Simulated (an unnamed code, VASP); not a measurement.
**Cross-check of SiC (Moissanite 3C) between VASP and the unnamed code**

One calculation is typed for both programs; each brings its own data sets. How far apart do they land? The cell is taken from a series of runs on this material, whose earlier steps may have relaxed, scaled, displaced or heated it; both programs get it as it stands.

Method: plane waves, with VASP 6.6.1 beside it; LDA, in the unnamed code.

### 1. Starting point

The structure is tetragonal, space group I-4m2 (No. 119). The conventional cell has a = 3.153 Å, b = 3.153 Å, c = 4.233 Å, α = 90.00°, β = 90.00°, γ = 90.00°. C has 4 Si at 1.90 Å nearest. Nearest to Si lie 4 C at 1.90 Å. Farther neighbours are not listed.

### 2. VASP: zone-centre phonons, LDA

Second derivatives magnify differences that forces hide, and they need a tight electronic threshold.

Lines of VASP's logs that name or quote its potential files are left out.

Input file INCAR:

```
SYSTEM = SiC
PREC = Accurate
ENCUT = 600
EDIFF = 1E-08
NELM = 120
ISMEAR = 0
SIGMA = 0.01
LREAL = .FALSE.
ALGO = Normal
GGA = CA
NBANDS = 10
LORBIT = 11
LWAVE = .FALSE.
LCHARG = .FALSE.
ISIF = 2
IBRION = 8
LEPSILON = .TRUE.
LASPH = .TRUE.
GGA_COMPAT = .FALSE.
EFERMI = MIDGAP
KPAR = 2
```

Input file POSCAR:

```
SiC
1.0
    0.0000000000      2.2294701531      2.1166674667
    2.2294701531      0.0000000000      2.1166674667
    2.2294701531      2.2294701531      0.0000000000
C Si
1 1
Direct
    0.7500000000      0.7500000000      0.7500000000
    0.0000000000      0.0000000000      0.0000000000
```

Input file KPOINTS:

```
Automatic mesh
0
Gamma
12 12 12
0 0 0
```

Potentials, in the order of the species: C and Si (LDA family, release 64).

Launch:

```
$ mpirun -np 2 vasp_std
```

Numbers of over 12 decimals in the logs are rounded to 6 here.

The log of the run:

```text
[banner, memory and clock lines left out]
running    2 mpi-ranks, on    1 nodes
 distrk:  each k-point on    1 cores,    2 groups
 distr:  one band on    1 cores,    1 groups

 POSCAR found type information on POSCAR C Si
 POSCAR found :  2 types and       2 ions
 LDA part: xc-table for (Slater(with rela. corr.)+CA(PZ))
 , standard interpolation
 POSCAR, INCAR and KPOINTS ok, starting setup
 FFT: planning ... GRIDC
 FFT: planning ... GRID_SOFT
 FFT: planning ... GRID
 WAVECAR not read
 entering main loop
       N       E                     dE             d eps       ncg     rms          rms(c)
DAV:   1     0.341008358489E+01    0.34101E+01   -0.43201E+03  3412   0.759E+02
DAV:   2    -0.178930051204E+02   -0.21303E+02   -0.20072E+02  4166   0.116E+02
DAV:   3    -0.185753159586E+02   -0.68231E+00   -0.68082E+00  3798   0.182E+01
DAV:   4    -0.185786840937E+02   -0.33681E-02   -0.33678E-02  3736   0.160E+00
DAV:   5    -0.185787026411E+02   -0.18547E-04   -0.18547E-04  3812   0.109E-01    0.886E+00
DAV:   6    -0.166836861582E+02    0.18950E+01   -0.74561E+00  3430   0.129E+01    0.387E+00
DAV:   7    -0.166199130202E+02    0.63773E-01   -0.34447E-01  3808   0.372E+00    0.174E+00
DAV:   8    -0.165994351288E+02    0.20478E-01   -0.26263E-02  3482   0.105E+00    0.175E-01
DAV:   9    -0.165990589060E+02    0.37622E-03   -0.18407E-03  4064   0.247E-01    0.943E-02
DAV:  10    -0.165990752024E+02   -0.16296E-04   -0.11896E-04  3462   0.727E-02    0.312E-02
DAV:  11    -0.165990754586E+02   -0.25624E-06   -0.43784E-06  3870   0.134E-02    0.120E-02
DAV:  12    -0.165990752336E+02    0.22505E-06   -0.63417E-07  3416   0.426E-03    0.800E-04
DAV:  13    -0.165990752327E+02    0.91541E-09   -0.26390E-08  3620   0.103E-03
   1 F= -.16599075E+02 E0= -.16599075E+02  d E =0.000000E+00
 Linear response reoptimize wavefunctions to high precision
DAV:   1    -0.165990752333E+02   -0.60129E-09   -0.47035E-10  2412   0.153E-04
DAV:   2    -0.165990752333E+02   -0.94360E-11   -0.15572E-11  1712   0.341E-05
 Linear response G [H, r] |phi>, progress :
  Direction:   1
       N       E                     dE             d eps       ncg     rms
RMM:   1    -0.379192419156E+02   -0.37919E+02   -0.25439E+01  8467   0.430E+01
RMM:   2    -0.308411296933E+02    0.70781E+01   -0.25291E+00  5233   0.112E+01
RMM:   3    -0.308247064463E+02    0.16423E-01   -0.41266E-02  5377   0.114E+00
RMM:   4    -0.308232118195E+02    0.14946E-02   -0.21704E-03  5644   0.135E-01
RMM:   5    -0.308230520377E+02    0.15978E-03   -0.22375E-04  5606   0.181E-02
RMM:   6    -0.308230328833E+02    0.19154E-04   -0.24713E-05  5833   0.259E-03
RMM:   7    -0.308230307057E+02    0.21775E-05   -0.22656E-06  5494   0.428E-04
RMM:   8    -0.308230305344E+02    0.17135E-06    0.81509E-07  4786   0.110E-04
RMM:   9    -0.308230305619E+02   -0.27478E-07   -0.88329E-08  4008   0.731E-05
RMM:  10    -0.308230305638E+02   -0.19134E-08   -0.13655E-06  3553   0.718E-05
RMM:  11    -0.308230305673E+02   -0.35642E-08   -0.17250E-06  2860   0.730E-05
RMM:  12    -0.308230305655E+02    0.18864E-08    0.96124E-07  2110   0.719E-05
 Linear response G [H, r] |phi>, progress :
  Direction:   2
       N       E                     dE             d eps       ncg     rms
RMM:   1    -0.319251235873E+02   -0.31925E+02    0.77579E+00  8381   0.412E+01
RMM:   2    -0.272761659303E+02    0.46490E+01   -0.20377E+00  5186   0.101E+01
RMM:   3    -0.272644526571E+02    0.11713E-01   -0.36326E-02  5355   0.103E+00
RMM:   4    -0.272630102674E+02    0.14424E-02   -0.21190E-03  5632   0.121E-01
RMM:   5    -0.272628493613E+02    0.16091E-03   -0.22450E-04  5632   0.165E-02
RMM:   6    -0.272628301131E+02    0.19248E-04   -0.25552E-05  5809   0.239E-03
RMM:   7    -0.272628278891E+02    0.22240E-05   -0.32350E-06  5450   0.405E-04
RMM:   8    -0.272628275413E+02    0.34773E-06    0.45825E-07  4769   0.109E-04
RMM:   9    -0.272628275521E+02   -0.10722E-07    0.83408E-07  3981   0.734E-05
RMM:  10    -0.272628275523E+02   -0.25123E-09    0.62288E-06  3620   0.721E-05
RMM:  11    -0.272628275509E+02    0.13986E-08    0.40323E-06  2934   0.729E-05
RMM:  12    -0.272628275509E+02   -0.26432E-11    0.44139E-06  2169   0.720E-05
 Linear response G [H, r] |phi>, progress :
  Direction:   3
       N       E                     dE             d eps       ncg     rms
RMM:   1    -0.348783255821E+02   -0.34878E+02   -0.16255E+00  8268   0.427E+01
RMM:   2    -0.290678154363E+02    0.58105E+01   -0.22211E+00  5169   0.108E+01
RMM:   3    -0.290651404496E+02    0.26750E-02   -0.20312E-02  5321   0.110E+00
RMM:   4    -0.290653138246E+02   -0.17338E-03    0.39520E-04  5655   0.129E-01
RMM:   5    -0.290653821856E+02   -0.68361E-04    0.32262E-05  5586   0.174E-02
RMM:   6    -0.290653855835E+02   -0.33979E-05    0.54170E-06  5846   0.248E-03
RMM:   7    -0.290653848151E+02    0.76833E-06    0.13344E-05  5421   0.413E-04
RMM:   8    -0.290653880287E+02   -0.32135E-05   -0.19684E-05  4699   0.105E-04
[...]
RMM:   5    -0.319658664347E+00   -0.19711E-08   -0.43551E-10  5188   0.280E-04
 change of polarisation eV/A/(eV/A) component  2 :     0.236     0.639    -0.118
 dielectric tensor                  component  2 :     2.026     6.498    -1.011
 Linear response to external field (no local field effect), progress :
  Direction:   3
[...]
Linear response to external field, progress :
  Direction:   3
       N       E                     dE             d eps       ncg     rms          rms(c)
RMM:   1    -0.353788282661E+00   -0.35379E+00   -0.14182E+00 12847   0.255E+00
RMM:   2    -0.363928531324E+00   -0.10140E-01   -0.30240E-03  8956   0.391E-01    0.874E-01
RMM:   3    -0.354092021883E+00    0.98365E-02   -0.48829E-03  8922   0.414E-01    0.509E-01
RMM:   4    -0.363801963660E+00   -0.97099E-02   -0.59640E-03  9057   0.461E-01    0.756E-02
RMM:   5    -0.365960131427E+00   -0.21582E-02   -0.13002E-04  9080   0.837E-02    0.918E-03
RMM:   6    -0.366044781748E+00   -0.84650E-04   -0.12334E-06  9426   0.864E-03    0.455E-03
RMM:   7    -0.366093583570E+00   -0.48802E-04   -0.77945E-08  9314   0.219E-03    0.279E-04
RMM:   8    -0.366097254658E+00   -0.36711E-05   -0.38778E-09  9881   0.405E-04    0.116E-04
RMM:   9    -0.366096369397E+00    0.88526E-06   -0.29845E-10  8296   0.142E-04    0.204E-05
RMM:  10    -0.366096557060E+00   -0.18766E-06    0.34592E-10  5443   0.320E-05    0.843E-06
 change of polarisation eV/A/(eV/A) component  3 :     0.212     0.071     0.691
 dielectric tensor                  component  3 :     1.825     0.614     6.940
 Linear response DOF=           4
 Linear response progress:
  Degree of freedom:   1/  4
       N       E                     dE             d eps       ncg     rms          rms(c)
RMM:   1    -0.125406333315E+00   -0.12541E+00    0.57932E-02 21192   0.209E+00
RMM:   2    -0.122191757768E+00    0.32146E-02   -0.25081E-03 14593   0.407E-01    0.199E-01
RMM:   3    -0.122255077369E+00   -0.63320E-04   -0.73604E-04 14436   0.168E-01    0.991E-02
RMM:   4    -0.123259192965E+00   -0.10041E-02   -0.57063E-04 14613   0.140E-01    0.184E-02
RMM:   5    -0.123230539271E+00    0.28654E-04   -0.76811E-06 15396   0.210E-02    0.183E-03
RMM:   6    -0.123238127388E+00   -0.75881E-05   -0.10536E-07 15876   0.243E-03    0.893E-04
RMM:   7    -0.123233403635E+00    0.47238E-05   -0.62616E-09 15726   0.499E-04    0.943E-05
RMM:   8    -0.123234202598E+00   -0.79896E-06   -0.79053E-10 15870   0.108E-04    0.279E-05
RMM:   9    -0.123234156983E+00    0.45615E-07   -0.62687E-10 16594   0.269E-05    0.339E-06
RMM:  10    -0.123234170218E+00   -0.13236E-07   -0.34794E-09 15828   0.636E-06    0.201E-06
RMM:  11    -0.123234170563E+00   -0.34492E-09    0.30769E-09 12678   0.374E-06    0.157E-07
 first order change of Fermi-energy   0.45604E-04
 force on displaced ion       1 direction 1 : -18.078   0.000   0.000
 Born effective charge ion    1 direction 1 :  -2.735   0.000   0.000
 Linear response progress:
  Degree of freedom:   2/  4
       N       E                     dE             d eps       ncg     rms          rms(c)
RMM:   1    -0.125662289223E+00   -0.12566E+00    0.46306E-02 12189   0.206E+00
RMM:   2    -0.122398310434E+00    0.32640E-02   -0.24118E-03  8542   0.397E-01    0.192E-01
RMM:   3    -0.122518427796E+00   -0.12012E-03   -0.67208E-04  8465   0.161E-01    0.952E-02
RMM:   4    -0.123511706128E+00   -0.99328E-03   -0.49981E-04  8483   0.133E-01    0.181E-02
RMM:   5    -0.123498000249E+00    0.13706E-04   -0.75225E-06  8969   0.206E-02    0.160E-03
RMM:   6    -0.123503165598E+00   -0.51653E-05   -0.80937E-08  9268   0.224E-03    0.812E-04
RMM:   7    -0.123499078455E+00    0.40871E-05   -0.53368E-09  9202   0.483E-04    0.877E-05
RMM:   8    -0.123499742767E+00   -0.66431E-06   -0.40537E-10  9309   0.969E-05    0.260E-05
RMM:   9    -0.123499657298E+00    0.85469E-07    0.19371E-10  9664   0.258E-05    0.282E-06
RMM:  10    -0.123499673825E+00   -0.16527E-07    0.83446E-10  9141   0.560E-06    0.158E-06
RMM:  11    -0.123499673428E+00    0.39726E-09   -0.24872E-09  7321   0.348E-06    0.162E-07
 first order change of Fermi-energy   0.80293E-03
 force on displaced ion       1 direction 3 :   0.000   0.000 -17.751
 Born effective charge ion    1 direction 3 :   0.000   0.000  -2.626
 Linear response progress:
  Degree of freedom:   3/  4
       N       E                     dE             d eps       ncg     rms          rms(c)
RMM:   1    -0.166568213262E-01   -0.16657E-01   -0.64494E-03 22939   0.887E-01
RMM:   2    -0.144527235429E-01    0.22041E-02   -0.66560E-04 14710   0.201E-01    0.129E-01
RMM:   3    -0.143565481607E-01    0.96175E-04   -0.46855E-05 15047   0.470E-02    0.733E-02
RMM:   4    -0.144170023941E-01   -0.60454E-04   -0.44251E-05 15159   0.454E-02    0.858E-03
RMM:   5    -0.144059195410E-01    0.11083E-04   -0.12490E-06 15408   0.771E-03    0.129E-03
RMM:   6    -0.144038020491E-01    0.21175E-05    0.32051E-10 15755   0.757E-04    0.631E-04
RMM:   7    -0.144025026053E-01    0.12994E-05    0.13219E-09 15747   0.238E-04    0.652E-05
RMM:   8    -0.144025748259E-01   -0.72221E-07   -0.35682E-10 16362   0.406E-05    0.187E-05
RMM:   9    -0.144026033670E-01   -0.28541E-07    0.11677E-09 16384   0.145E-05    0.319E-06
RMM:  10    -0.144025956119E-01    0.77551E-08    0.10824E-09 15357   0.419E-06    0.107E-06
 first order change of Fermi-energy   0.18959E-04
 force on displaced ion       2 direction 1 : -18.079  -0.000  -0.000
 Born effective charge ion    2 direction 1 :   2.734   0.000   0.000
 Linear response progress:
  Degree of freedom:   4/  4
       N       E                     dE             d eps       ncg     rms          rms(c)
RMM:   1    -0.156465606317E-01   -0.15647E-01   -0.69272E-03 13123   0.843E-01
RMM:   2    -0.138868836907E-01    0.17597E-02   -0.57207E-04  8584   0.186E-01    0.122E-01
RMM:   3    -0.137699856332E-01    0.11690E-03   -0.33926E-05  8763   0.415E-02    0.699E-02
RMM:   4    -0.137920975845E-01   -0.22112E-04   -0.34062E-05  8820   0.417E-02    0.742E-03
RMM:   5    -0.137804178248E-01    0.11680E-04   -0.11706E-06  8971   0.722E-03    0.123E-03
RMM:   6    -0.137779086064E-01    0.25092E-05   -0.95661E-09  9185   0.759E-04    0.561E-04
RMM:   7    -0.137765762559E-01    0.13324E-05   -0.61089E-10  9173   0.223E-04    0.618E-05
RMM:   8    -0.137766540675E-01   -0.77812E-07    0.39631E-10  9503   0.364E-05    0.144E-05
RMM:   9    -0.137766779936E-01   -0.23926E-07    0.26939E-09  9568   0.130E-05    0.374E-06
RMM:  10    -0.137766699573E-01    0.80363E-08    0.31932E-09  8807   0.373E-06    0.714E-07
 first order change of Fermi-energy   0.17122E-03
 force on displaced ion       2 direction 3 :   0.000   0.000 -17.750
 Born effective charge ion    2 direction 3 :   0.000   0.000   2.624
 Born effective charges drift removed
 Linear response finished
```

From OUTCAR (step 2):

```text
ion  position               nearest neighbor table
   1  0.750  0.750  0.750-   2 1.90   2 1.90   2 1.90   2 1.90
   2  0.000  0.000  0.000-   1 1.90   1 1.90   1 1.90   1 1.90

  LATTYP: Found a body centered tetragonal cell.
 ALAT       =     3.1529469274
 C/A-ratio  =     1.3426597500

 Subroutine GETGRP returns: Found  8 space group operations
 (whereof  8 operations were pure point group operations)

The static configuration has the point symmetry D_2d.

 Found    163 irreducible k-points:

   k-points           NKPTS =    163   k-points in BZ     NKDIM =    163   number of bands    NBANDS=     10

   dimension x,y,z NGX =    28 NGY =   28 NGZ =   28
   dimension x,y,z NGXF=    56 NGYF=   56 NGZF=   56

   ENCUT  =  600.0 eV  44.10 Ry    6.64 a.u.   6.14  6.14  6.30*2*pi/ulx,y,z

   NELECT =       8.0000    total number of electrons

 k-points in reciprocal lattice and weights: Automatic mesh
   0.00000000  0.00000000  0.00000000       0.001
   0.08333333  0.00000000  0.00000000       0.005
   0.16666667 -0.00000000  0.00000000       0.005
   0.25000000  0.00000000  0.00000000       0.005
   0.33333333 -0.00000000  0.00000000       0.005
   0.41666667 -0.00000000  0.00000000       0.005
   0.50000000  0.00000000  0.00000000       0.002
   0.08333333  0.08333333  0.00000000       0.001
   0.16666667  0.08333333  0.00000000       0.005
[...]
-0.33333333  0.16666667  0.50000000       0.002
  -0.25000000  0.25000000  0.50000000       0.001

 average (electrostatic) potential at core
       1 -49.2738       2 -82.1726

  Total       -1.5572402     -1.5572402      0.0303907      0.0000000     -0.0000000      0.0000000
  in kB     -118.5714749   -118.5714749      2.3140124      0.0000000     -0.0000000      0.0000000
  external PRESSURE =     -78.2763125 kB  Pullay stress =       0.0000000 kB

  energy-cutoff  :      600.00
  volume of cell :       21.04
      direct lattice vectors                 reciprocal lattice vectors
     0.000000000  2.229470153  2.116667467    -0.224268533  0.224268533  0.236220383
     2.229470153  0.000000000  2.116667467     0.224268533 -0.224268533  0.236220383
     2.229470153  2.229470153  0.000000000     0.224268533  0.224268533 -0.236220383

 POSITION                                       TOTAL-FORCE (eV/Angst)
 -----------------------------------------------------------------------------------
      3.34421      3.34421      3.17500        -0.000000     -0.000000     -0.000000
      0.00000      0.00000      0.00000         0.000000      0.000000      0.000000
 -----------------------------------------------------------------------------------
    total drift:                                0.000000      0.000000     -0.000000

 MACROSCOPIC STATIC DIELECTRIC TENSOR (including local field effects in DFT)
 ------------------------------------------------------
           7.143074     0.000000     0.000000
          -0.000000     7.143074     0.000000
           0.000000    -0.000000     6.939581
 ------------------------------------------------------

 PIEZOELECTRIC TENSOR (including local field effects)  for field in x, y, z        (C/m^2)
          XX          YY          ZZ          XY          YZ          ZX
  --------------------------------------------------------------------------------
  x     0.00000    -0.00000     0.00000     0.00000     0.95293     0.00000
  y    -0.00000     0.00000     0.00000     0.00000     0.00000     0.95293
  z     0.00000     0.00000     0.00000     0.99833     0.00000     0.00000

 BORN EFFECTIVE CHARGES (including local field effects) (in |e|, cummulative output)
 ---------------------------------------------------------------------------------
 ion    1
    1    -2.73498     0.00000     0.00000
    2     0.00000    -2.73498     0.00000
    3     0.00000     0.00000    -2.62479
 ion    2
    1     2.73498     0.00000     0.00000
    2    -0.00000     2.73498     0.00000
    3     0.00000     0.00000     2.62479

 Eigenvectors and eigenvalues of the dynamical matrix
 ----------------------------------------------------

   1 f  =   22.916769 THz   143.990303 2PiTHz  764.421115 cm-1    94.776096 meV
             X         Y         Z           dx          dy          dz
      3.344205  3.344205  3.175001     0.000000    0.836914    0.000000
      0.000000  0.000000  0.000000     0.000000   -0.547334    0.000000

   2 f  =   22.916769 THz   143.990303 2PiTHz  764.421115 cm-1    94.776096 meV
             X         Y         Z           dx          dy          dz
      3.344205  3.344205  3.175001     0.836914    0.000000    0.000000
      0.000000  0.000000  0.000000    -0.547334    0.000000    0.000000

   3 f  =   22.708287 THz   142.680377 2PiTHz  757.466930 cm-1    93.913888 meV
             X         Y         Z           dx          dy          dz
      3.344205  3.344205  3.175001     0.000000    0.000000    0.836930
      0.000000  0.000000  0.000000     0.000000    0.000000   -0.547310

   4 f/i=    0.000188 THz     0.001184 2PiTHz    0.006286 cm-1     0.000779 meV
             X         Y         Z           dx          dy          dz
      3.344205  3.344205  3.175001     0.000000    0.000000   -0.547310
      0.000000  0.000000  0.000000     0.000000    0.000000   -0.836930

   5 f/i=    0.000461 THz     0.002899 2PiTHz    0.015392 cm-1     0.001908 meV
             X         Y         Z           dx          dy          dz
      3.344205  3.344205  3.175001     0.000000   -0.547334    0.000000
      0.000000  0.000000  0.000000     0.000000   -0.836914    0.000000

   6 f/i=    0.000461 THz     0.002899 2PiTHz    0.015392 cm-1     0.001908 meV
             X         Y         Z           dx          dy          dz
      3.344205  3.344205  3.175001    -0.547334    0.000000    0.000000
      0.000000  0.000000  0.000000    -0.836914    0.000000    0.000000

 MACROSCOPIC STATIC DIELECTRIC TENSOR IONIC CONTRIBUTION
 ------------------------------------------------------
           3.558126     0.000000    -0.000000
           0.000000     3.558126     0.000000
          -0.000000     0.000000     3.337739
 ------------------------------------------------------

 ELASTIC MODULI CONTR FROM IONIC RELAXATION (kBar)
 Direction    XX          YY          ZZ          XY          YZ          ZX
 --------------------------------------------------------------------------------
 XX           0.0000      0.0000      0.0000      0.0000      0.0000      0.0000
 YY           0.0000      0.0000      0.0000      0.0000      0.0000      0.0000
 ZZ           0.0000      0.0000      0.0000      0.0000      0.0000      0.0000
 XY           0.0000      0.0000      0.0000   -180.0534      0.0000     -0.0000
 YZ           0.0000      0.0000      0.0000      0.0000   -166.1763     -0.0000
 ZX           0.0000      0.0000      0.0000     -0.0000     -0.0000   -162.1607
 --------------------------------------------------------------------------------

 PIEZOELECTRIC TENSOR IONIC CONTR  for field in x, y, z        (C/m^2)
          XX          YY          ZZ          XY          YZ          ZX
  --------------------------------------------------------------------------------
  x     0.00000     0.00000     0.00000     0.00000    -0.72355    -0.00000
  y     0.00000     0.00000     0.00000    -0.00000    -0.00000    -0.71475
  z     0.00000     0.00000     0.00000    -0.72946     0.00000    -0.00000
```

[end of part 1 of 2]

[Lines on the potential files, build, host, timing and source positions are cut from VASP's logs without a mark.]

[Logs are printed without paths, hosts, clocks, repeated set-up lines and the standing remarks that a program may print on its own settings, such as how far it seeks lower states.]

[Hosts, paths, dates, database ids (printed as entryN), source tags and the programs' standing remarks are cut or masked in the printed files.]

[VASP runs that did not converge can be left out without a line of their own.]
